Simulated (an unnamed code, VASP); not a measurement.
# Cross-check of NiI2 between VASP and the unnamed code

Wanted: the spread between two codes on one cell, functional and k mesh. The cell is taken from a series of VASP runs on this material, whose earlier steps may have relaxed, scaled or displaced it; both programs get it as it stands.

Program: the unnamed code. Level of theory: plane waves, with VASP 6.6.1 beside it; band structure at r2SCAN, band structure at r2SCAN, DFT+U and band structure at LDA, DFT+U. Results are calculated unless marked as measured.

## 1. The structure

It takes space group R-3m (No. 166, trigonal). The conventional cell has a = 3.928 Å, b = 3.928 Å, c = 19.808 Å, α = 90.00°, β = 90.00°, γ = 120.00°. I has 3 Ni at 2.69 Å nearest. Nearest to Ni lie 6 I at 2.69 Å. Farther neighbours and most contacts between anions are not listed.

## 2. The unnamed code: band structure, r2SCAN

The unnamed code runs on its default PAW (the set named soft_2) files.

With cell and atoms fixed, the geometry can't cause a difference; cores, projectors, grids and the points listed under the comparison can.

Contents of input.yaml:

```yaml
crystal:
  lattice:
    - [1.9640000463, 1.1339159554, 6.602833]
    - [-1.9640000463, 1.1339159554, 6.602833]
    - [0.0, -4.5356638218, 13.205666]
  atoms:
    - { symbol: I, position: [0.73953845, 0.73953845, 0.369769225] }
    - { symbol: I, position: [0.73953845, 0.73953845, 0.869769225] }
    - { symbol: I, position: [0.26046155, 0.26046155, 0.130230775] }
    - { symbol: I, position: [0.26046155, 0.26046155, 0.630230775] }
    - { symbol: Ni, position: [0.0, 0.0, 0.0], spin: 1.0 }
    - { symbol: Ni, position: [0.0, 0.0, 0.5], spin: -1.0 }
hamiltonian:
  xc: r2scan
  pseudopotentials: { kind: paw }
magnetization:
  spin_polarized: true
kpoints:
  mp_grid: { grid: [6, 6, 4] }
  band_path:
    path:
      - [0.0, 0.0, 0.0]
      - [0.14286, 0.14286, 0.0]
      - [0.35714, 0.35714, 0.0]
      - [0.5, 0.5, 0.0]
      - [0.28411, 0.28411, -0.51298]
      - [-0.03974, -0.03974, -1.28246]
      - [-0.25563, -0.25563, -1.79544]
      - [0.06821, 0.06821, -0.81168]
      - [0.28411, 0.28411, -0.15584]
      - [0.5, 0.5, 0.5]
      - [0.60082, 0.39918, 0.5]
      - [0.66804, 0.33196, 0.5]
      - [0.26475, -0.26475, 0.5]
      - [0.15128, -0.15128, 0.5]
      - [0.03782, -0.03782, 0.5]
      - [0.0, 0.0, 0.5]
      - [0.53813, 0.53813, 1.48376]
      - [1.07625, 1.07625, 2.46752]
      - [0.52241, 0.47759, 0.0]
      - [0.56722, 0.43278, 0.0]
      - [0.63443, 0.36557, 0.0]
      - [0.29414, -0.29414, 0.0]
      - [0.19609, -0.19609, 0.0]
      - [0.04902, -0.04902, 0.0]
      - [0.07143, 0.0, 0.0]
      - [0.28571, 0.0, 0.0]
      - [0.42857, 0.0, 0.0]
      - [0.42857, 0.0, 0.42857]
      - [0.21429, 0.0, 0.21429]
      - [0.0, 0.0, 0.0]
    npoints: 1
scf:
  occupations: { method: gaussian, width: 0.03 }
  n_extra_bands: 12
output:
  forces: true
  stress: true
  eigenvalues: true
```

On the command line:

```console
$ dft run input.yaml --threads 4 --pin off --max-ram 9216MiB --backend cpu --events-out ev --progress --plain --runs-dir out
```

Numbers of over 12 decimals in the logs are rounded to 6 here.

What it wrote:

```text
basis.fft_grid_basis auto: the FFT boxes are laid along the combinations [[1, -1, 0], [0, 1, 0], [-1, -1, 1]] of the cell's own vectors, 3.928, 6.981 and 6.803 Å long. The dense box has 30×54×50 points. Along the cell's own vectors, as sized, it would have 54×54×108, 3.89 times as many. Of the 4 symmetry operations that the crystal satisfies within crystal.symmetry.tolerance (time reversal apart; of a slab, those tha [...]
scf.n_extra_bands = 12 over 52 filled bands (N_el = 104.0): the run solves 64 bands
Engine: dft, aarch64-unknown-linux-gnu
Pseudopotentials: kind: paw
Pseudopotential: I, paw, valence charge 17, recommended cutoff 500 eV (meta_gga), I.paw
Pseudopotential: Ni, paw, valence charge 18, recommended cutoff 500 eV (meta_gga), Ni.paw
Functional definition: r2SCAN
  parameter k0 = 0.174
  parameter k1 = 0.065
  parameter a1 = 4.9479
  exchange = r2scan_x(k0 = k0, k1 = k1, a1 = a1)
  correlation = r2scan_c
Crystal: 6 atoms, lattice volume = 176.455 Å³
Basis set: ecut = 500 eV, 4483 PW (Γ), FFT grids on a1−a2, a2, −a1−a2+a3, exchange–correlation on 120×216×200 points (64 copies of the dense FFT grid, shifted against one another)
Bands: 64, of which v1, the nominal top of the filled ones, is band 52 counted from 1 (51 counted from 0)
Symmetry: 4 space group operations
Space group: C2/m (ITA 12), of the structure as read, at distance tolerance 5.6e-5 Å
Magnetic group: BNS 12.63 (UNI 70), of the structure as read, at distance tolerance 5.6e-5 Å
k-points: 47 of 144
Non-local potential: I, projectors of the file, l = 0: 2, l = 1: 2, l = 2: 2, l = 3: 2
Non-local potential: Ni, projectors of the file, l = 0: 3, l = 1: 2, l = 2: 3, l = 3: 1
PAW form: soft (Blöchl's): semilocal exchange-correlation on the pseudo side does not see the compensation charge
PAW frozen core: I, regenerated for the run's functional (the file was generated under x = pbe(κ = 0.804, μ = 0.219515), c = pbe(β = 0.066725))
PAW frozen core: Ni, regenerated for the run's functional (the file was generated under x = pbe(κ = 0.804, μ = 0.219515), c = pbe(β = 0.066725))
PAW one-centre angular grid: I, 590 points (default); XC on 160 Gauss nodes
PAW one-centre angular grid: Ni, 590 points (default); XC on 160 Gauss nodes
Initial density: superposition of atomic densities (chi_scale 0.1, normalization cell, long waves kept (reshape's long-wave potential 0.09 eV rms))
Starting moments: Σ|m| = 2 μB on 2 of 6 sites
Starting magnetic order: antiferromagnet; a translation exchanges its spin sublattices: spin-degenerate at every k-point
Initial wavefunctions: pseudopotential atomic-orbital guess
Functional: x = r2scan, c = r2scan; τ floored in thin density (d = 2e-4 eV/Å³)
SCF iter   1: F=—  HF=-41801.538386 eV  |F-HF|=—  |Δ(HF+E_count)|=         —  Δρ=7.06e-2 (↑7.06e-2 ↓7.06e-2)  dr2=3.74e1  dr2_τ=4.07e-2  dr2_m=2.66e-1  M=0.000 μB ∫|m|=2.000 μB  β_m=0.30  ethr=3.10e-3  ⟨swp⟩=7.5  Hψ=12177  notcnv=0  defer=8
Mixer restart at iter 1: flushing history
preconditioner: auto → Kerker (q_TF=auto, 2.498 Å⁻¹)  [metal: Δε(μ)=0.019 eV  Ē_g=9.861 eV  σ=0.030 eV  W_gap=0.32  n_scr=50 (ndim 8)  ℏωp=19.4 eV  f_vac=0.137  D(μ)=5.38/eV (n_scr^D=40)]
spin=Collinear: Kerker preconditioning applied to the charge; magnetization (m = ρ↑ − ρ↓) channel mixes plain (no charge-response kernel on spin).
SCF iter   2: F=—  HF=-41803.749000 eV  |F-HF|=—  |Δ(HF+E_count)|=    2.21e0  Δρ=2.55e-2 (↑2.55e-2 ↓2.55e-2)  dr2=6.32e0  dr2_τ=2.48e-2  dr2_m=3.84e-1  M=0.000 μB ∫|m|=2.819 μB  β_m=0.30  ethr=3.10e-3  ⟨swp⟩=4.3  Hψ=6720  notcnv=0  defer=280  κ⁻¹=1.0e0(r=1)
SCF iter   3: F=—  HF=-41804.243710 eV  |F-HF|=—  |Δ(HF+E_count)|=   4.95e-1  Δρ=1.94e-2 (↑1.94e-2 ↓1.94e-2)  dr2=2.93e0  dr2_τ=7.35e-3  dr2_m=3.34e-1  M=0.000 μB ∫|m|=3.160 μB  β_m=0.30  ethr=3.10e-3  ⟨swp⟩=3.0  Hψ=3987  notcnv=0  defer=263  κ⁻¹=1.5e-2(r=2)
SCF iter   4: F=—  HF=-41803.823317 eV  |F-HF|=—  |Δ(HF+E_count)|=   4.20e-1  Δρ=1.14e-2 (↑1.14e-2 ↓1.14e-2)  dr2=4.86e-1  dr2_τ=9.04e-4  dr2_m=7.01e-2  M=0.000 μB ∫|m|=3.572 μB  β_m=0.30  ethr=2.81e-3  ⟨swp⟩=3.1  Hψ=4542  notcnv=0  defer=265  κ⁻¹=2.8e-3(r=3)
SCF iter   5: F=—  HF=-41804.113914 eV  |F-HF|=—  |Δ(HF+E_count)|=   2.91e-1  Δρ=9.79e-3 (↑9.79e-3 ↓9.79e-3)  dr2=4.40e-1  dr2_τ=1.45e-3  dr2_m=4.97e-2  M=0.000 μB ∫|m|=3.662 μB  β_m=0.30  ethr=4.67e-4  ⟨swp⟩=2.4  Hψ=4358  notcnv=0  defer=337  κ⁻¹=1.1e-3(r=4)
SCF iter   6: F=—  HF=-41804.523307 eV  |F-HF|=—  |Δ(HF+E_count)|=   4.09e-1  Δρ=5.67e-3 (↑5.67e-3 ↓5.67e-3)  dr2=1.07e-1  dr2_τ=2.65e-4  dr2_m=3.64e-2  M=0.000 μB ∫|m|=3.727 μB  β_m=0.30  ethr=4.23e-4  ⟨swp⟩=3.0  Hψ=4402  notcnv=0  defer=337  κ⁻¹=7.5e-5(r=5)
SCF iter   7: F=—  HF=-41804.506210 eV  |F-HF|=—  |Δ(HF+E_count)|=         —  Δρ=2.81e-3 (↑2.81e-3 ↓2.81e-3)  dr2=2.53e-2  dr2_τ=1.05e-4  dr2_m=7.63e-3  M=0.000 μB ∫|m|=3.738 μB  β_m=0.30  ethr=1.03e-4  ⟨swp⟩=3.0  Hψ=4598  notcnv=0  defer=342
Mixer restart at iter 7: flushing history
SCF iter   8: F=—  HF=-41804.510764 eV  |F-HF|=—  |Δ(HF+E_count)|=   4.55e-3  Δρ=2.05e-3 (↑2.05e-3 ↓2.05e-3)  dr2=1.71e-2  dr2_τ=6.01e-5  dr2_m=2.95e-3  M=0.000 μB ∫|m|=3.732 μB  β_m=0.30  ethr=2.44e-5  ⟨swp⟩=2.0  Hψ=3110  notcnv=0  defer=342  κ⁻¹=1.0e0(r=1)
[...]
SCF iter  12: F=—  HF=-41804.520123 eV  |F-HF|=—  |Δ(HF+E_count)|=   4.54e-4  Δρ=5.64e-4 (↑5.64e-4 ↓5.64e-4)  dr2=7.75e-4  dr2_τ=4.00e-6  dr2_m=2.08e-4  M=0.000 μB ∫|m|=3.714 μB  β_m=0.30  ethr=1.74e-6  ⟨swp⟩=2.0  Hψ=3974  notcnv=0  defer=342  κ⁻¹=9.8e-4(r=5)
SCF iter  13: F=—  HF=-41804.520411 eV  |F-HF|=—  |Δ(HF+E_count)|=   2.88e-4  Δρ=1.78e-4 (↑1.78e-4 ↓1.78e-4)  dr2=1.40e-4  dr2_τ=4.98e-7  dr2_m=7.39e-6  M=0.000 μB ∫|m|=3.716 μB  β_m=0.30  ethr=7.45e-7  ⟨swp⟩=2.0  Hψ=3944  notcnv=0  defer=342  κ⁻¹=3.2e-4(r=6)
SCF iter  14: F=—  HF=-41804.520448 eV  |F-HF|=—  |Δ(HF+E_count)|=   3.61e-5  Δρ=5.42e-5 (↑5.42e-5 ↓5.42e-5)  dr2=7.48e-6  dr2_τ=6.13e-8  dr2_m=2.21e-6  M=0.000 μB ∫|m|=3.716 μB  β_m=0.30  ethr=1.35e-7  ⟨swp⟩=2.0  Hψ=3948  notcnv=0  defer=342  κ⁻¹=1.9e-4(r=7)
SCF iter  15: F=—  HF=-41804.520452 eV  |F-HF|=—  |Δ(HF+E_count)|=   4.67e-6  Δρ=2.16e-5 (↑2.16e-5 ↓2.16e-5)  dr2=3.80e-6  dr2_τ=1.65e-8  dr2_m=5.76e-8  M=0.000 μB ∫|m|=3.716 μB  β_m=0.30  ethr=7.20e-9  ⟨swp⟩=2.0  Hψ=5076  notcnv=0  defer=342  κ⁻¹=1.2e-5(r=8)
SCF iter  16: F=—  HF=-41804.520454 eV  |F-HF|=—  |Δ(HF+E_count)|=   1.99e-6  Δρ=3.11e-5 (↑3.11e-5 ↓3.11e-5)  dr2=4.39e-6  dr2_τ=1.45e-8  dr2_m=4.31e-7  M=0.000 μB ∫|m|=3.716 μB  β_m=0.30  ethr=3.65e-9  ⟨swp⟩=2.0  Hψ=5464  notcnv=0  defer=342  κ⁻¹=1.2e-5(r=8)
SCF iter  17: F=—  HF=-41804.520454 eV  |F-HF|=—  |Δ(HF+E_count)|=   1.88e-7  Δρ=1.41e-5 (↑1.41e-5 ↓1.41e-5)  dr2=1.15e-6  dr2_τ=3.83e-9  dr2_m=4.07e-8  M=0.000 μB ∫|m|=3.716 μB  β_m=0.30  ethr=3.65e-9  ⟨swp⟩=1.1  Hψ=3015  notcnv=0  defer=342  κ⁻¹=2.5e-6(r=8)
SCF iter  18: F=—  HF=-41804.520454 eV  |F-HF|=—  |Δ(HF+E_count)|=   1.51e-7  Δρ=6.85e-6 (↑6.85e-6 ↓6.85e-6)  dr2=1.92e-7  dr2_τ=5.16e-10  dr2_m=2.83e-8  M=0.000 μB ∫|m|=3.716 μB  β_m=0.30  ethr=1.11e-9  ⟨swp⟩=2.0  Hψ=3951  notcnv=0  defer=342  κ⁻¹=4.5e-7(r=8)
SCF iter  19: F=—  HF=-41804.520454 eV  |F-HF|=—  |Δ(HF+E_count)|=   3.59e-8  Δρ=3.93e-6 (↑3.93e-6 ↓3.93e-6)  dr2=6.52e-8  dr2_τ=1.49e-10  dr2_m=3.86e-9  M=0.000 μB ∫|m|=3.716 μB  β_m=0.30  ethr=1.85e-10  ⟨swp⟩=2.0  Hψ=4136  notcnv=0  defer=342  κ⁻¹=7.7e-7(r=8)
SCF iter  20: F=—  HF=-41804.520454 eV  |F-HF|=—  |Δ(HF+E_count)|=   2.16e-8  Δρ=5.01e-6 (↑5.01e-6 ↓5.01e-6)  dr2=1.15e-7  dr2_τ=2.62e-10  dr2_m=1.05e-8  M=0.000 μB ∫|m|=3.716 μB  β_m=0.30  ethr=6.27e-11  ⟨swp⟩=1.0  Hψ=3010  notcnv=0  defer=342  κ⁻¹=8.2e-7(r=8)
SCF iter  21: F=-41804.520454 eV  HF=-41804.520454 eV  |F-HF|=3.71e-10  |Δ(HF+E_count)|=   1.11e-8  Δρ=3.04e-7 (↑3.04e-7 ↓3.04e-7)  dr2=3.81e-10  dr2_τ=2.99e-12  dr2_m=1.92e-11  M=0.000 μB ∫|m|=3.716 μB  ethr=6.27e-11  ⟨swp⟩=12.7  Hψ=15256  notcnv=0
SCF 1 converged in 21 iterations: F = -41804.520454 eV  dr2 = 3.81e-10
  greatest PAW one-centre occupation: 1.003 electrons in one spin orbital (limit 2), on the Ni atom at site 5 (counted from 0), in its partial waves of l = 1
this state was not tested for a lower state beside it, because the mixer in use, unlike msr1, does not test its closes by its own steps (another_mixer; see scf.mixing.algorithm and scf.lower_state_search)
NSCF: frozen V_eff on 30 k-points
SCF converged after 21 iterations
Magnetization: 0.0000 μB (52.0000 up, 52.0000 down)
Absolute magnetization: 3.7118 μB (∫|ρ↑−ρ↓|, with the PAW one-centre terms)
Spin contamination: 1.9886 ħ² per cell (⟨S²⟩ above its minimum at these occupations)
Per-site moments (μB) at R_I (Å): [(-0.065171, 1.108904), (0.065171, 1.108904), (0.065171, 1.108904), (-0.065171, 1.108904), (1.383284, 1.108904), (-1.383284, 1.108904)]
Free energy (F): -41804.520454 eV
Harris-Foulkes:  -41804.520454 eV  (|F-HF|=3.71e-10)
Internal energy: -41804.520454 eV  (E = F + TS)
E sigma→0 (E₀):  -41804.520454 eV
Fermi energy:    8.225625 eV
--- Per-component energies (eV) ---
  E_band       = -2458.797958
  E_kinetic    = 1314.261050
  E_local      = -19707.566315  (includes V_loc(G=0)·N_el)
  E_nonlocal   = 933.049949
  E_hartree    = 9292.456396
  E_xc         = -637.777441
  E_vxc        = -785.472499  (∫ρ·V_xc dr)
  E_paw        = -22653.174525  (= ΣΔE_a)
  E_vpaw       = -2846.141563  (= ΣTr[D̂ρ^β])
  E_aug_tail   = 0.000322  (compensation charges beyond the density's cutoff)
  E_vtau       = 48.159100  (kinetic-family band-sum trace: ∫τ·v_τ [+ j·A + Jᵃ·Aᵃ] dr)
  E_ewald      = -10345.461965
  E_core_change = -0.307925  (= ΣΔE_core)
  E_smearing   = -0.000000  (= −TS)
  E_closure    = 0.000000  (closes the sum)
  Σ components = -41804.520454   (vs F -41804.520454, Δ=0.00e0)
--- Forces (eV/Å), atoms counted from 1 ---
  atom   1  I      0.00000000    -0.00011295     0.76957982
  atom   2  I      0.00000000    -0.00011295     0.76957982
  atom   3  I      0.00000000     0.00011295    -0.76957982
  atom   4  I      0.00000000     0.00011295    -0.76957982
  atom   5  Ni     0.00000000     0.00000000     0.00000000
  atom   6  Ni     0.00000000     0.00000000     0.00000000
  max |Σ_I F_I| component: 1.11e-16 eV/Å
--- Stress (GPa, compression-positive) ---
        2.571438       0.000000       0.000000
        0.000000       2.476871      -0.009992
        0.000000      -0.009998       4.276268
  P = ⅓ Tr σ = 3.1082 GPa (31.082 kbar)
--- Band table (eV; the first three rows and the last of 94) ---
  k-point 0 ↑: bands = [... 48 lower, 7.0150, 7.1927, 7.2673, 7.5555, 9.2140, 9.2943, 11.4999, 12.3791, ... 8 higher]
  k-point 1 ↑: bands = [... 48 lower, 6.8384, 7.0179, 7.2112, 7.5284, 8.9848, 9.2715, 11.6812, 12.9453, ... 8 higher]
  k-point 2 ↑: bands = [... 48 lower, 6.5202, 6.7351, 7.2268, 7.5045, 8.8575, 9.2528, 12.2071, 12.3085, ... 8 higher]
  k-point 46 ↓: bands = [... 48 lower, 6.4556, 6.5192, 6.8305, 7.6620, 8.8185, 9.3731, 12.0212, 12.1270, ... 8 higher]
```

The job ended after 59 s (4 threads of Arm Neoverse V1, shared host; peak memory 1.5 GiB; 3.9 min of CPU time).

[end of part 1 of 3]

[Lines on the potential files, build, host, timing and source positions are cut from VASP's logs without a mark.]

[Logs are printed without paths, hosts, clocks, repeated set-up lines and the standing remarks that a program may print on its own settings, such as how far it seeks lower states.]

[Hosts, paths, dates, database ids (printed as entryN), source tags and the programs' standing remarks are cut or masked in the printed files.]
